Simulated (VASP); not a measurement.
# Cu3Sn (Fm-3m) in VASP: single point with PBEsol

Aim: the single point of Cu3Sn with PBEsol.

Everything below comes from runs of VASP 6.6.1. Logs are shortened: lines on timing, memory, paths and dates and some standing lists are left out, and cuts for length are marked.

### 1 The cell of the first run

The structure is cubic, space group Fm-3m (No. 225). The conventional cell has a = 6.052 Å, b = 6.052 Å, c = 6.052 Å, α = 90.00°, β = 90.00°, γ = 90.00°. Cu (site symmetry m-3m) has 8 Cu at 2.62 Å and 6 Sn at 3.03 Å within 3.5 Å. Cu (site symmetry -43m) has 10 Cu at 2.62 to 3.03 Å and 4 Sn at 2.62 Å within 3.5 Å. Sn (site symmetry m-3m) has 14 Cu at 2.62 to 3.03 Å within 3.5 Å.

### 2 Single point, PBEsol

File INCAR:

```
ALGO = Normal
EDIFF = 1E-6
ENCUT = 600
GGA = PS
GGA_COMPAT = False
ISIF = 2
ISMEAR = 0
LASPH = True
LCHARG = False
LREAL = False
LWAVE = False
NBANDS = 32
NELM = 120
PREC = Accurate
SIGMA = 0.1
```

File KPOINTS:

```
k-points
0
Gamma
  12 12 12
```

File POSCAR:

```
Cu3Sn
1.0
    0.0000000000      3.0260998909      3.0260998909
    3.0260998909      0.0000000000      3.0260998909
    3.0260998909      3.0260998909      0.0000000000
Cu Sn
3 1
Direct
    0.5000000000      0.5000000000      0.5000000000
    0.7500000000      0.7500000000      0.7500000000
    0.2500000000      0.2500000000      0.2500000000
    0.0000000000      0.0000000000      0.0000000000
```

Potentials or basis: VASP PAW PBE potentials, release 64 (Cu, Sn_d).

Run with:

```sh
$ cat potpaw_PBE.64/Cu/POTCAR potpaw_PBE.64/Sn_d/POTCAR > POTCAR
$ mpirun -np 1 vasp_std > vasp.out
```

OUTCAR:

```text
EDIFF = 1E-6
   ENCUT = 600
   GGA = PS
   ISIF = 2
   ISMEAR = 0
   LASPH = True
   LREAL = False
   NELM = 120
   PREC = Accurate

 ion  position               nearest neighbor table
   1  0.500  0.500  0.500-   2 2.62   3 2.62   3 2.62   3 2.62   3 2.62   2 2.62   2 2.62   2 2.62
                             4 3.03   4 3.03   4 3.03   4 3.03   4 3.03   4 3.03
   2  0.750  0.750  0.750-   1 2.62   4 2.62   1 2.62   1 2.62   1 2.62   4 2.62   4 2.62   4 2.62

   3  0.250  0.250  0.250-   1 2.62   4 2.62   4 2.62   4 2.62   4 2.62   1 2.62   1 2.62   1 2.62

   4  0.000  0.000  0.000-   2 2.62   3 2.62   2 2.62   2 2.62   2 2.62   3 2.62   3 2.62   3 2.62
                             1 3.03   1 3.03   1 3.03   1 3.03   1 3.03   1 3.03

  LATTYP: Found a face centered cubic cell.
 ALAT       =     6.0521997818

  Lattice vectors:

 A1 = (   0.0000000000,   3.0260998909,   3.0260998909)
 A2 = (   3.0260998909,   0.0000000000,   3.0260998909)
 A3 = (   3.0260998909,   3.0260998909,   0.0000000000)

Analysis of symmetry for initial positions (statically):
=====================================================================
 Subroutine PRICEL returns:
 Original cell was already a primitive cell.

 Routine SETGRP: Setting up the symmetry group for a
 face centered cubic supercell.

 Subroutine GETGRP returns: Found 48 space group operations
 (whereof 48 operations were pure point group operations)
 out of a pool of 48 trial point group operations.

The static configuration has the point symmetry O_h .

Analysis of symmetry for dynamics (positions and initial velocities):
=====================================================================
 Subroutine PRICEL returns:
 Original cell was already a primitive cell.

 Routine SETGRP: Setting up the symmetry group for a
 face centered cubic supercell.

 Subroutine GETGRP returns: Found 48 space group operations
 (whereof 48 operations were pure point group operations)
 out of a pool of 48 trial point group operations.

The dynamic configuration has the point symmetry O_h .

 Subroutine INISYM returns: Found 48 space group operations
 (whereof 48 operations are pure point group operations),
 and found     1 'primitive' translations

----------------------------------------------------------------------------------------

                                     Primitive cell

  volume of cell :      55.4217

  direct lattice vectors                    reciprocal lattice vectors
     0.000000000  3.026099891  3.026099891    -0.165229179  0.165229179  0.165229179
     3.026099891  0.000000000  3.026099891     0.165229179 -0.165229179  0.165229179
     3.026099891  3.026099891  0.000000000     0.165229179  0.165229179 -0.165229179

  length of vectors
     4.279551507  4.279551507  4.279551507     0.286185333  0.286185333  0.286185333

  position of ions in fractional coordinates (direct lattice)
     0.500000000  0.500000000  0.500000000
     0.750000000  0.750000000  0.750000000
     0.250000000  0.250000000  0.250000000
     0.000000000  0.000000000  0.000000000

  ion indices of the primitive-cell ions
   primitive index   ion index
                 1           1
                 2           2
                 3           3
                 4           4

----------------------------------------------------------------------------------------

 KPOINTS: k-points

Automatic generation of k-mesh.
 Grid dimensions read from file:
 generate k-points for:   12   12   12

 Generating k-lattice:

  Cartesian coordinates                     Fractional coordinates (reciprocal lattice)
    -0.013769098  0.013769098  0.013769098     0.083333333  0.000000000  0.000000000
     0.013769098 -0.013769098  0.013769098     0.000000000  0.083333333  0.000000000
     0.013769098  0.013769098 -0.013769098     0.000000000  0.000000000  0.083333333

  Length of vectors
     0.023848778  0.023848778  0.023848778

  Shift w.r.t. Gamma in fractional coordinates (k-lattice)
     0.000000000  0.000000000  0.000000000

 Subroutine IBZKPT returns following result:
 ===========================================

 Found     72 irreducible k-points:

 Following reciprocal coordinates:
            Coordinates               Weight
  0.000000  0.000000  0.000000      1.000000
  0.083333  0.000000  0.000000      8.000000
  0.166667  0.000000  0.000000      8.000000
  0.250000  0.000000  0.000000      8.000000
  0.333333  0.000000  0.000000      8.000000
  0.416667  0.000000  0.000000      8.000000
[... 16 lines left out ...]
  0.500000  0.166667  0.000000     24.000000
 -0.416667  0.166667  0.000000     24.000000
 [... further k-points ...]
   k-points           NKPTS =     72   k-points in BZ     NKDIM =     72   number of bands    NBANDS=     32
   number of dos      NEDOS =    301   number of ions     NIONS =      4
   total plane-waves  NPLWV =  46656
   dimension x,y,z NGX =    36 NGY =   36 NGZ =   36
   dimension x,y,z NGXF=    72 NGYF=   72 NGZF=   72
   ions per type =               3   1
   NGX,Y,Z   is equivalent  to a cutoff of  13.98, 13.98, 13.98 a.u.
   NGXF,Y,Z  is equivalent  to a cutoff of  27.97, 27.97, 27.97 a.u.
 SYSTEM =  unknown system
   PREC   = accura    normal or accurate (medium, high low for compatibility)
   ISTART =      0    job   : 0-new  1-cont  2-samecut
   ICHARG =      2    charge: 1-file 2-atom 10-const
   ISPIN  =      1    spin polarized calculation?
   LNONCOLLINEAR =      F non collinear calculations
   LSORBIT =      F    spin-orbit coupling
   LASPH  =      T    aspherical Exc in radial PAW
   ENCUT  =  600.0 eV  44.10 Ry    6.64 a.u.   8.55  8.55  8.55*2*pi/ulx,y,z
   NELM   =    120;   NELMIN=  2; NELMDL= -5     # of ELM steps
   EDIFF  = 0.1E-05   stopping-criterion for ELM
   LREAL  =      F    real-space projection
   EDIFFG = 0.1E-04   stopping-criterion for IOM
   NSW    =      0    number of steps for IOM
   IBRION =     -1    ionic relax: 0-MD 1-quasi-New 2-CG
   NFREE  =      0    steps in history (QN), initial steepest desc. (CG)
   ISIF   =      2    stress and relaxation
   ISYM   =      2    0-nonsym 1-usesym 2-fastsym
   POTIM  = 0.5000    time-step for ionic-motion
   TEBEG  =    0.0;   TEEND  =   0.0 temperature during run
   PSTRESS=    0.0 pullay stress
   NELECT =      47.0000    total number of electrons
   NUPDOWN=      -1.0000    fix difference up-down
   EMIN   =  10.00;   EMAX   =-10.00  energy-range for DOS
   EFERMI =   0.00;   METHOD = LEGACY
   ISMEAR =     0;   SIGMA  =   0.10  broadening in eV -4-tet -1-fermi 0-gaus
   EFERMI_NEDOS =   21; number of points for ismear=-14 and -15
   IALGO  =     38    algorithm
   IMIX   =      4    mixing-type and parameters
     AMIX     =   0.40;   BMIX     =  1.00
     AMIX_MAG =   1.60;   BMIX_MAG =  1.00
  volume/ion in A,a.u.               =      13.86        93.50
  Fermi-wavevector in a.u.,A,eV,Ry     =   1.549581  2.928283 32.670313  2.401200
  Thomas-Fermi vector in A             =   2.654367
   LORBIT       =      0    0 simple, 1 ext, 2 COOP (PROOUT), +10 PAW based schemes
   GGA     = PS    functional components
   LHFCALC =     F    Hartree Fock is set to
   AEXX    =    0.0000 exact exchange contribution
   IVDW    =     0    specifies the selected vdW correction
   LEPSILON=     F    determine dielectric tensor
   LRPA    =     F    only Hartree local field effects (RPA)
 non-spin polarized calculation
 Gauss-broadening in eV      SIGMA  =   0.10
  energy-cutoff  :      600.00
  volume of cell :       55.42
 maximum number of plane-waves:      1874
 NGX is ok and might be reduce to    36
   NGX = 17   NGY = 17   NGZ = 17

 number of electron      47.0000015 magnetization

 Free energy of the ion-electron system (eV)
  ---------------------------------------------------
  ext. energy  EPLUGINS =         0.00000000
  ---------------------------------------------------
  free energy    TOTEN  =       -17.01449061 eV

  energy without entropy =      -17.00947686  energy(sigma->0) =      -17.01198374

 E-fermi :   9.5771     XC(G=0): -12.5970

 val. band max:        9.5483649015   @ k =   0.2500   0.1667   0.0000
 cond. band min:       9.5937738106   @ k =  -0.3333   0.0833   0.0000
 fundamental gap:      0.0454089091
 Fermi energy:         9.5771428762

 k-point     1 :       0.0000    0.0000    0.0000
  band No.  band energies     occupation
      1     -12.1391      2.00000
      2     -12.1391      2.00000
      3     -12.1391      2.00000
      4     -12.0831      2.00000
      5     -12.0831      2.00000
      6      -2.2096      2.00000
[... 24 lines left out ...]
     31      14.7174      0.00000
     32      14.7174      0.00000

 k-point     2 :       0.0833    0.0000    0.0000
  band No.  band energies     occupation
      1     -12.1391      2.00000
      2     -12.1384      2.00000
      3     -12.1384      2.00000
      4     -12.0829      2.00000
      5     -12.0829      2.00000
      6      -2.1238      2.00000
[... 24 lines left out ...]
     31      14.6421      0.00000
     32      15.2178      0.00000

 k-point     3 :       0.1667    0.0000    0.0000
  band No.  band energies     occupation
      1     -12.1391      2.00000
      2     -12.1364      2.00000
      3     -12.1364      2.00000
      4     -12.0823      2.00000
      5     -12.0823      2.00000
      6      -1.8689      2.00000
[... 24 lines left out ...]
     31      14.8964      0.00000
     32      17.0814      0.00000

 k-point     4 :       0.2500    0.0000    0.0000
  band No.  band energies     occupation
      1     -12.1392      2.00000
      2     -12.1340      2.00000
      3     -12.1340      2.00000
      4     -12.0812      2.00000
      5     -12.0812      2.00000
      6      -1.4545      2.00000
[... 654 lines left out ...]
     31      19.2661      0.00000
     32      21.2490      0.00000

 k-point    23 :       0.5000    0.1667    0.0000
  band No.  band energies     occupation
      1     -12.1395      2.00000
      2     -12.1298      2.00000
      3     -12.1262      2.00000
      4     -12.0826      2.00000
      5     -12.0763      2.00000
      6       0.0952      2.00000
[... 24 lines left out ...]
     31      19.4736      0.00000
     32      20.5816      0.00000

 k-point    24 :      -0.4167    0.1667    0.0000
  band No.  band energies     occupation
      1     -12.1375      2.00000
      2     -12.1309      2.00000
      3     -12.1268      2.00000
      4     -12.0809      2.00000
      5     -12.0777      2.00000
      6       0.2041      2.00000
[... 24 lines left out ...]
     31      17.8655      0.00000
     32      22.0776      0.00000

 [... further k-points ...]

------------------------ aborting loop because EDIFF is reached ----------------------------------------

  FORCE on cell =-STRESS in cart. coord.  units (eV):
  Direction    XX          YY          ZZ          XY          YZ          ZX
  --------------------------------------------------------------------------------------
  -------------------------------------------------------------------------------------
  Total        0.2150387      0.2150387      0.2150387      0.0000000      0.0000000      0.0000000
  in kB        6.2165201      6.2165201      6.2165201      0.0000000      0.0000000      0.0000000
  external PRESSURE =       6.2165201 kB  Pullay stress =       0.0000000 kB

 VOLUME and BASIS-vectors are now :
 -----------------------------------------------------------------------------
  energy-cutoff  :      600.00
  volume of cell :       55.42
      direct lattice vectors                 reciprocal lattice vectors
     0.000000000  3.026099891  3.026099891    -0.165229179  0.165229179  0.165229179
     3.026099891  0.000000000  3.026099891     0.165229179 -0.165229179  0.165229179
     3.026099891  3.026099891  0.000000000     0.165229179  0.165229179 -0.165229179

 POSITION                                       TOTAL-FORCE (eV/Angst)
 -----------------------------------------------------------------------------------
      3.02610      3.02610      3.02610         0.000000      0.000000      0.000000
      4.53915      4.53915      4.53915        -0.000000     -0.000000     -0.000000
      1.51305      1.51305      1.51305         0.000000      0.000000      0.000000
      0.00000      0.00000      0.00000         0.000000      0.000000      0.000000
 -----------------------------------------------------------------------------------
    total drift:                                0.000000      0.000000      0.000000

  FREE ENERGIE OF THE ION-ELECTRON SYSTEM (eV)
  ---------------------------------------------------
  free  energy   TOTEN  =       -17.0144906079 eV

  energy  without entropy=      -17.0094768633  energy(sigma->0) =      -17.01198374
```

Wall time 2.6 min (1 thread of Intel Xeon (Emerald Rapids), shared host); peak memory 0.29 GiB.

Results:

| Item | Value |
| --- | --- |
| Free energy | -17.0145 eV |
| Pressure | 0.6 GPa |
| Band gap on the k mesh | zero (an odd number of electrons rules out a gap without spin polarisation) |

Caveat: the PAW data sets were made with another functional, which shifts forces and pressure a little; spin-orbit coupling is left out, which moves the levels of the heavy elements.

The gap in the log of VASP goes by the Fermi energy; the results here count the filled bands.